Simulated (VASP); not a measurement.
# TiSi11N15 (a cell with a defect) in VASP: a series of runs, part 2 of 2

VASP 6.6.1. The steps go on from the part before.

## Step 3: Single point, PBE

INCAR reads:

```
PREC     = Accurate       # precision mode
ENCUT    = 520            # plane-wave cutoff, eV
EDIFF    = 1E-6           # SCF threshold, eV
ISMEAR   = -1             # smearing method
SIGMA    = 0.01           # smearing width, eV
LREAL    = F              # projectors in reciprocal space
LASPH    = T              # aspherical terms in the spheres
NELM     = 120            # most SCF steps
ALGO     = Normal         # electronic algorithm
ISIF     = 2              # what is computed and relaxed
LWAVE    = F              # write WAVECAR
LCHARG   = F              # write CHGCAR
GGA      = PE             # functional
NELECT   = 128.0        
NBANDS   = 84             # bands
GGA_COMPAT= F
```

KPOINTS reads:

```
Automatic mesh
0
Gamma
  1 1 1
  0.25 0.25 0.25
```

POSCAR reads:

```
TiSi11N15
1.0
    7.6633883300      0.0000000000      0.0000000000
   -3.8316941700      6.6366889800      0.0000000000
    0.0000000000      0.0000000000      5.8522780000
Si N Ti
11 15 1
Direct
    0.2283378587      0.8204946799      0.3670512576
    0.4039725313      0.2356812267      0.1282208398
    0.8233547944      0.6078868563      0.1285702764
    0.1686160666      0.4046508746      0.3731341881
    0.5940763714      0.7771718722      0.3742578531
    0.7619833552      0.1789781024      0.1279050653
    0.2281569287      0.8170495885      0.8875152547
    0.8250500625      0.6039519122      0.6264757074
    0.1684785287      0.4060865302      0.8749391263
    0.5937399247      0.7765021105      0.8750317398
    0.7744564493      0.1783170800      0.6260148612
    0.3306700576      0.6674817840      0.3654923775
    0.6658515214      0.3449593626      0.1329832588
    0.9693091675      0.6802752116      0.3783501057
    0.3049950198      0.9760077683      0.1249040117
    0.6690948139      0.7109138328      0.1247905516
    0.3243583017      0.3005575530      0.3720537541
    0.0239063049      0.3346019388      0.1236933721
    0.6861594763      0.0355781325      0.3784669833
    0.3319797227      0.6669158391      0.8715069585
    0.9687585289      0.6781767254      0.8761477155
    0.6791585984      1.3441190369      0.6300575605
    0.6693041558      0.7086887775      0.6247818371
    0.3232938081      0.3001599150      0.8840258443
    0.0325137793      0.3284548977      0.6239949640
    0.6869218506      0.0365362910      0.8751409280
    0.3947835542      0.2072304434      0.6284238377
```

Potentials or basis: VASP PAW PBE potentials, release 64 (Si, N, Ti_sv).

Run with:

```sh
> cat potpaw_PBE.64/Si/POTCAR potpaw_PBE.64/N/POTCAR potpaw_PBE.64/Ti_sv/POTCAR > POTCAR
> mpirun -np 1 vasp_std > vasp.out
```

OUTCAR:

```text
PREC = Accurate
   ENCUT = 520
   EDIFF = 1E-6
   ISMEAR = -1
   LREAL = F
   LASPH = T
   NELM = 120
   ISIF = 2
   GGA = PE
   NELECT = 128.0

 ion  position               nearest neighbor table
   1  0.228  0.820  0.367-  12 1.71  14 1.72  15 1.75   7 2.81   5 2.98   4 2.98  27 2.99   3 3.03
                             7 3.05   8 3.08   2 3.10
   2  0.404  0.236  0.128-  17 1.72  24 1.72  15 1.74  13 1.75  27 2.93  27 2.93   6 2.98   3 3.05
                             4 3.05   9 3.08   1 3.10   7 3.13
   3  0.823  0.608  0.129-  16 1.72  14 1.75  13 1.76  21 1.76   8 2.91   8 2.94   5 3.02   1 3.03
                             7 3.03  10 3.04   2 3.05   6 3.08
   4  0.169  0.405  0.373-  25 1.72  17 1.74  18 1.75  12 1.76   9 2.92   9 2.94   1 2.98  11 3.01
                             2 3.05   6 3.06   5 3.08
   5  0.594  0.777  0.374-  16 1.74  19 1.74  23 1.75  12 1.76  10 2.92  10 2.93   1 2.98   3 3.02
                             6 3.04  11 3.05   8 3.07   4 3.08
   6  0.762  0.179  0.128-  19 1.75  18 1.75  26 1.76  13 1.76  11 2.92  11 2.94   2 2.98   5 3.04
                             4 3.06  10 3.06   3 3.08   9 3.08
   7  0.228  0.817  0.888-  20 1.70  21 1.72  15 1.74   1 2.81   9 2.95  10 2.97  27 3.01   3 3.03
                             1 3.05   8 3.08   2 3.13
   8  0.825  0.604  0.626-  22 1.73  14 1.74  23 1.74  21 1.74   3 2.91   3 2.94  10 3.06   5 3.07
                             1 3.08   7 3.08  11 3.09
   9  0.168  0.406  0.875-  25 1.73  24 1.74  18 1.74  20 1.75   4 2.92   4 2.94   7 2.95  11 3.00
[... 7 lines left out ...]
  14  0.969  0.680  0.378-   1 1.72   8 1.74   3 1.75
  15  0.305  0.976  0.125-   2 1.74   7 1.74   1 1.75
  16  0.669  0.711  0.125-   3 1.72   5 1.74  10 1.74
  17  0.324  0.301  0.372-   2 1.72   4 1.74  27 1.85
  18  0.024  0.335  0.124-   9 1.74   4 1.75   6 1.75
  19  0.686  0.036  0.378-  11 1.74   5 1.74   6 1.75
  20  0.332  0.667  0.872-   7 1.70  10 1.74   9 1.75
  21  0.969  0.678  0.876-   7 1.72   8 1.74   3 1.76
  22  0.679  0.344  0.630-   8 1.73  11 1.75  27 1.89
  23  0.669  0.709  0.625-   8 1.74  10 1.75   5 1.75
  24  0.323  0.300  0.884-   2 1.72   9 1.74  27 1.85
  25  0.033  0.328  0.624-  11 1.72   4 1.72   9 1.73
  26  0.687  0.037  0.875-  11 1.74  10 1.75   6 1.76
  27  0.395  0.207  0.628-  24 1.85  17 1.85  22 1.89   2 2.93   2 2.93   1 2.99   7 3.01  11 3.03

  LATTYP: Found a hexagonal cell.
[... 195 lines left out ...]
   LEPSILON=     F    determine dielectric tensor
   LRPA    =     F    only Hartree local field effects (RPA)
 non-spin polarized calculation
  energy-cutoff  :      520.00
  volume of cell :      297.64
 maximum number of plane-waves:      8005
 NGX is ok and might be reduce to    60
   NGX = 29   NGY = 29   NGZ = 21

 number of electron     127.9999997 magnetization

 Free energy of the ion-electron system (eV)
  ---------------------------------------------------
  ext. energy  EPLUGINS =         0.00000000
  ---------------------------------------------------
  free energy    TOTEN  =      -238.47439947 eV

  energy without entropy =     -238.47438574  energy(sigma->0) =     -238.47439261

 E-fermi :   5.6765     XC(G=0): -10.5100

 val. band max:        5.5834673395   @ k =   0.2500   0.5000   0.2500
 cond. band min:       5.7676204017   @ k =  -0.2500   0.5000   0.2500
 fundamental gap:      0.1841530622
 Fermi energy:         5.6764605286

 k-point     1 :       0.2500    0.2500    0.2500
  band No.  band energies     occupation
      1     -50.7571      2.00000
      2     -27.1599      2.00000
      3     -27.0972      2.00000
      4     -26.9504      2.00000
      5     -11.0318      2.00000
      6     -10.6280      2.00000
[... 463 lines left out ...]
     75      11.9480      0.00000
     76      12.2113      0.00000
 [bands above 76 left out]

------------------------ aborting loop because EDIFF is reached ----------------------------------------

  FORCE on cell =-STRESS in cart. coord.  units (eV):
  Direction    XX          YY          ZZ          XY          YZ          ZX
  --------------------------------------------------------------------------------------
  -------------------------------------------------------------------------------------
  Total      -22.2708508    -28.2149645    -24.0423960     -1.2925805      0.0693704     -0.3897587
  in kB     -119.8809411   -151.8772918   -129.4169267     -6.9577837      0.3734116     -2.0980176
  external PRESSURE =    -133.7250532 kB  Pullay stress =       0.0000000 kB

 VOLUME and BASIS-vectors are now :
 -----------------------------------------------------------------------------
  energy-cutoff  :      520.00
  volume of cell :      297.64
      direct lattice vectors                 reciprocal lattice vectors
     7.663388330  0.000000000  0.000000000     0.130490582  0.075338772  0.000000000
    -3.831694170  6.636688980  0.000000000     0.000000000  0.150677545  0.000000000
     0.000000000  0.000000000  5.852278000     0.000000000  0.000000000  0.170873632

 POSITION                                       TOTAL-FORCE (eV/Angst)
 -----------------------------------------------------------------------------------
     -1.39404      5.44537      2.14809         0.050111     -0.209624      0.003467
      2.19274      1.56414      0.75038        -0.014840      0.297704     -0.064958
      3.98045      4.03436      0.75243        -0.090598     -0.112901     -0.193759
     -0.25833      2.68554      2.18369        -0.062225      0.097590     -0.064208
      1.57475      5.15785      2.19026         0.046892     -0.193616     -0.011625
      5.15359      1.18782      0.74854         0.083516      0.155711     -0.190029
[... 19 lines left out ...]
      5.12415      0.24248      5.12157         0.001967     -0.001819     -0.008589
      2.23134      1.37532      3.67771        -0.052726      0.203889     -0.001226
 -----------------------------------------------------------------------------------
    total drift:                               -0.000455      0.000359      0.000185

  FREE ENERGIE OF THE ION-ELECTRON SYSTEM (eV)
  ---------------------------------------------------
  free  energy   TOTEN  =      -238.4743994725 eV

  energy  without entropy=     -238.4743857413  energy(sigma->0) =     -238.47439261
```

OSZICAR:

```text
N       E                     dE             d eps       ncg     rms          rms(c)
DAV:   1     0.816175195306E+03    0.81618E+03   -0.61892E+04  1048   0.145E+03
DAV:   2    -0.177041370079E+03   -0.99322E+03   -0.93676E+03  1244   0.342E+02
DAV:   3    -0.269378796372E+03   -0.92337E+02   -0.91198E+02  1288   0.111E+02
[... 12 lines left out ...]
DAV:  16    -0.238474381337E+03   -0.42588E-04   -0.17537E-04  1472   0.622E-02    0.247E-02
DAV:  17    -0.238474394976E+03   -0.13639E-04   -0.39034E-05  1232   0.271E-02    0.112E-02
DAV:  18    -0.238474397519E+03   -0.25428E-05   -0.69441E-06  1184   0.116E-02    0.657E-03
DAV:  19    -0.238474399121E+03   -0.16024E-05   -0.19504E-06   848   0.566E-03    0.469E-03
DAV:  20    -0.238474399472E+03   -0.35116E-06   -0.60485E-07   728   0.374E-03
   1 F= -.23847440E+03 E0= -.23847439E+03  d E =-.137311E-04
```

stdout:

```text
POSCAR found type information on POSCAR SiN Ti
 POSCAR found :  3 types and      27 ions
 scaLAPACK will be used
 -----------------------------------------------------------------------------
|                                                                             |
|                                                                             |
|     You have a (more or less) 'large supercell' and for larger cells it     |
|     might be more efficient to use real-space projection operators.         |
|     Therefore, try LREAL= Auto in the INCAR file.                           |
|     Mind: For very accurate calculation, you might also keep the            |
|     reciprocal projection scheme (i.e. LREAL=.FALSE.).                      |
|                                                                             |
 -----------------------------------------------------------------------------

 LDA part: xc-table for (Slater+PW92), standard interpolation
 POSCAR, INCAR and KPOINTS ok, starting setup
 FFT: planning ... GRIDC
 FFT: planning ... GRID_SOFT
 FFT: planning ... GRID
 WAVECAR not read
 entering main loop
 the old and the new charge density differ
 old charge density:   131.00000 new  128.00000
    0.433E+01
```

Run time: 11 min. Hardware: 1 thread of Intel Xeon 8259CL, shared host; peak memory 0.46 GiB.

What came out:

```yaml
Free_energy: -238.4744 eV
Largest_force: 0.305 eV/Å
```

Forces on the atoms (eV/Å):
```
Si   0.050 -0.210  0.003
Si  -0.015  0.298 -0.065
Si  -0.091 -0.113 -0.194
Si  -0.062  0.098 -0.064
Si   0.047 -0.194 -0.012
Si   0.084  0.156 -0.190
Si  -0.159 -0.097 -0.119
Si  -0.056  0.008  0.103
Si   0.067 -0.179  0.018
Si   0.203  0.058  0.019
Si   0.054  0.049  0.114
N    0.059 -0.041  0.196
N    0.047  0.031 -0.139
N    0.106  0.120  0.064
N   -0.126 -0.184  0.082
N   -0.087  0.022  0.039
N   -0.021 -0.133 -0.110
N   -0.072 -0.049  0.145
N    0.020  0.133 -0.011
N   -0.112  0.014  0.167
N    0.092  0.119 -0.035
N    0.090  0.000 -0.091
N   -0.024  0.022 -0.002
N    0.032 -0.045  0.052
N   -0.074 -0.085  0.038
N    0.002 -0.002 -0.009
Ti  -0.053  0.204 -0.001
```

Levels at points of the mesh, in eV from the Fermi level:
| k point | band 61 | band 62 | band 63 | band 64 | band 65 | band 66 | band 67 | band 68 |
| --- | --- | --- | --- | --- | --- | --- | --- | --- |
| (0.25, 0.25, 0.25) | -0.55 | -0.40 | -0.31 | -0.14 | 0.15 | 2.12 | 2.46 | 3.22 |

Caveat: the k points lie up to 1.07 Å⁻¹ apart; the cell carries a net charge on a neutralising background, which shifts energy and pressure; the cell is charged against a uniform background, so pressure and absolute levels hang on convention.

## Step 4: Single point, LDA

INCAR reads:

```
SYSTEM = TiSi11N15
PREC     = Accurate       ! precision mode
ENCUT    = 520            ! plane-wave cutoff, eV
EDIFF    = 1E-6           ! SCF threshold, eV
ISMEAR   = -1             ! smearing method
SIGMA    = 0.01           ! smearing width, eV
LREAL    = .False.        ! projectors in reciprocal space
LASPH    = .True.         ! aspherical terms in the spheres
NELM     = 120            ! most SCF steps
ALGO     = Normal         ! electronic algorithm
ISIF     = 2              ! what is computed and relaxed
LWAVE    = .False.        ! write WAVECAR
LCHARG   = .True.         ! write CHGCAR
GGA      = CA             ! functional
LELF     = .True.         ! ELF
LVHAR    = .True.       
NELECT   = 128.0        
NBANDS   = 84             ! bands
GGA_COMPAT= .False.
```

KPOINTS is that of step 3.

POSCAR reads:

```
TiSi11N15
1.0
    7.6633883300      0.0000000000      0.0000000000
   -3.8316941700      6.6366889800      0.0000000000
    0.0000000000      0.0000000000      5.8522780000
Si N Ti
11 15 1
Direct
    0.2406200200      0.8315255200      0.3705861000
    0.3974440000      0.2291805000      0.1254564600
    0.8216611500      0.5905456000      0.1272981700
    0.1646007500      0.4102647700      0.3680239200
    0.5793129800      0.7500030600      0.3666444500
    0.7631484100      0.1690866300      0.1269088900
    0.2399427100      0.8307358100      0.8781308700
    0.8837679700      0.6914795500      0.6259318200
    0.1660557200      0.4097827200      0.8795680800
    0.5791296800      0.7507305300      0.8813699400
    0.8059506600      0.1172782600      0.6249245700
    0.3279398800      0.6645676700      0.3723088900
    0.6593087500      0.3278348700      0.1371777300
    0.9747730800      0.6814300900      0.3699650900
    0.3084406000      0.9738466700      0.1241793400
    0.6579351800      0.6837043100      0.1237182100
    0.3169595800      0.3009716200      0.3668300400
    0.0192518800      0.3351472600      0.1232892500
    0.7017986300      0.0150580800      0.3722349500
    0.3278510000      0.6642618000      0.8717479000
    0.9729229600      0.6780704500      0.8821457600
    0.2980062000      0.9680212700      0.6247559000
    0.6581785500      0.6816767600      0.6246121600
    0.3223645700      0.3040907900      0.8823842100
    0.0243458300      0.3330825600      0.6243736000
    0.6993980400      0.0178049500      0.8775916200
    0.4241099900      0.2539446100      0.6225472300
```

Potentials or basis: VASP PAW LDA potentials, release 64 (Si, N, Ti_sv).

Run with:

```sh
> cat potpaw_LDA.64/Si/POTCAR potpaw_LDA.64/N/POTCAR potpaw_LDA.64/Ti_sv/POTCAR > POTCAR
> mpirun -np 1 vasp_std > vasp.out
```

Wall time 10 min (1 thread of Intel Xeon 8259CL, shared host); peak memory 0.38 GiB.

The run converged. Its results:

* Free energy: -263.2480 eV
* Largest force: 0.310 eV/Å

Forces on the atoms (eV/Å):
```
Si  -0.010 -0.072 -0.007
Si   0.006  0.096  0.024
Si  -0.004 -0.098 -0.023
Si   0.012  0.046  0.039
Si  -0.044 -0.122  0.033
Si   0.038  0.112 -0.078
Si  -0.001 -0.100  0.070
Si   0.076 -0.039  0.022
Si  -0.012  0.057 -0.019
Si  -0.050 -0.034  0.013
Si   0.078  0.147  0.017
N    0.009 -0.005  0.029
N    0.054  0.050 -0.166
N    0.010  0.055  0.109
N    0.031 -0.129 -0.022
N   -0.059  0.007  0.037
N    0.114  0.030 -0.027
N   -0.057 -0.063  0.047
N    0.005  0.114  0.025
N   -0.017  0.027  0.090
N    0.052  0.135 -0.187
N   -0.050 -0.007 -0.019
N   -0.053  0.144 -0.019
N    0.073 -0.035 -0.040
N    0.040 -0.203 -0.020
N    0.069 -0.079  0.038
Ti  -0.306 -0.035  0.035
```

Levels at points of the mesh, in eV from the Fermi level:
```csv
k point,band 62,band 63,band 64,band 65,band 66,band 67
"(0.25, 0.25, 0.25)",-0.91,-0.70,-0.32,1.65,2.17,2.70
```

Caveat: the k points lie up to 1.07 Å⁻¹ apart; the cell carries a net charge on a neutralising background, which shifts energy and pressure; the cell is charged against a uniform background, so pressure and absolute levels hang on convention.

## Step 5: Single point, LDA

INCAR reads:

```
PREC     = Accurate       # precision mode
ENCUT    = 520            # plane-wave cutoff, eV
EDIFF    = 1E-6           # SCF threshold, eV
ISMEAR   = -1             # smearing method
SIGMA    = 0.01           # smearing width, eV
LREAL    = F              # projectors in reciprocal space
LASPH    = T              # aspherical terms in the spheres
NELM     = 120            # most SCF steps
ALGO     = Normal         # electronic algorithm
ISIF     = 2              # what is computed and relaxed
LWAVE    = F              # write WAVECAR
LCHARG   = F              # write CHGCAR
NBANDS   = 84             # bands
NELECT   = 128.0        
GGA_COMPAT= F
```

KPOINTS is that of step 4.

POSCAR reads:

```
TiSi11N15
1.0
    7.6633883300      0.0000000000      0.0000000000
   -3.8316941700      6.6366889800      0.0000000000
    0.0000000000      0.0000000000      5.8522780000
Si N Ti
11 15 1
Direct
    0.2425185200      0.8241491300      0.3525801300
    0.3940082700      0.2365004600      0.1245193100
    0.8213565500      0.5832726700      0.1277258800
    0.1462470600      0.4007416600      0.3709445600
    0.5883494500      0.7535424500      0.3656123200
    0.7560172200      0.1606289900      0.1265736900
    0.2419579600      0.8239654300      0.8973095500
    0.8647439600      0.6475975300      0.6266629800
    0.1463080300      0.4004031200      0.8763401700
    0.5895189600      0.7545070000      0.8831048700
    0.7589083000      0.1390713100      0.6255694100
    0.3298210300      0.6642755000      0.3788056600
    0.6561117000      0.3264071400      0.1339289100
    0.9818800800      0.6984578800      0.3736224700
    0.3218042600      0.9800431900      0.1250877300
    0.6480610100      0.6665801000      0.1245403700
    0.2889253400      0.2852877200      0.3571914400
    0.0082774000      0.3571573700      0.1239563700
    0.7170488600      0.0100987400      0.3696652600
    0.3303633500      0.6649050900      0.8649533200
    0.9801184700      0.6934146500      0.8808088600
    0.5729091200      1.2005970500      0.6341290900
    0.6435004500      0.6548470300      0.6247169200
    0.2894311000      0.2853447500      0.8912395300
    0.0061556000      0.3413402800      0.6235608600
    0.7194837400      0.0110986300      0.8820427800
    0.4394243400      0.3315425900      0.6241253800
```

Run with:

```sh
> cat potpaw_LDA.64/Si/POTCAR potpaw_LDA.64/N/POTCAR potpaw_LDA.64/Ti_sv/POTCAR > POTCAR
> mpirun -np 1 vasp_std > vasp.out
```

It took 9.3 min on 1 thread of Intel Xeon 8259CL, shared host; peak memory 0.38 GiB.

It converged, with:

- Free energy: -259.1725 eV
- Largest force: 0.287 eV/Å

Forces on the atoms (eV/Å):
```
Si  -0.163 -0.147 -0.116
Si  -0.107 -0.017  0.063
Si   0.006  0.111  0.003
Si  -0.022  0.059  0.104
Si   0.036 -0.137  0.033
Si   0.211  0.095 -0.072
Si  -0.077 -0.230  0.154
Si   0.045  0.065  0.027
Si  -0.083  0.156 -0.071
Si  -0.056 -0.167  0.015
Si   0.048  0.173  0.053
N    0.053 -0.049 -0.016
N    0.016  0.020 -0.154
N    0.072 -0.155 -0.065
N    0.008 -0.169 -0.058
N   -0.014  0.071  0.022
N    0.168  0.144  0.003
N   -0.084 -0.175 -0.008
N   -0.159  0.114 -0.028
N    0.022 -0.016  0.158
N    0.085  0.023 -0.088
N    0.038  0.229 -0.097
N   -0.047  0.025  0.004
N    0.159  0.195  0.002
N   -0.033 -0.103  0.041
N   -0.146  0.035  0.083
Ti   0.024 -0.150  0.009
```

Levels at points of the mesh, in eV from the Fermi level:
```tsv
k point	band 61	band 62	band 63	band 64	band 65	band 66	band 67	band 68
(0.25, 0.25, 0.25)	-1.17	-0.93	-0.86	-0.27	0.30	2.30	2.63	3.08
```

Caveat: the k points lie up to 1.07 Å⁻¹ apart; the cell carries a net charge on a neutralising background, which shifts energy and pressure; the cell is charged against a uniform background, so pressure and absolute levels hang on convention.
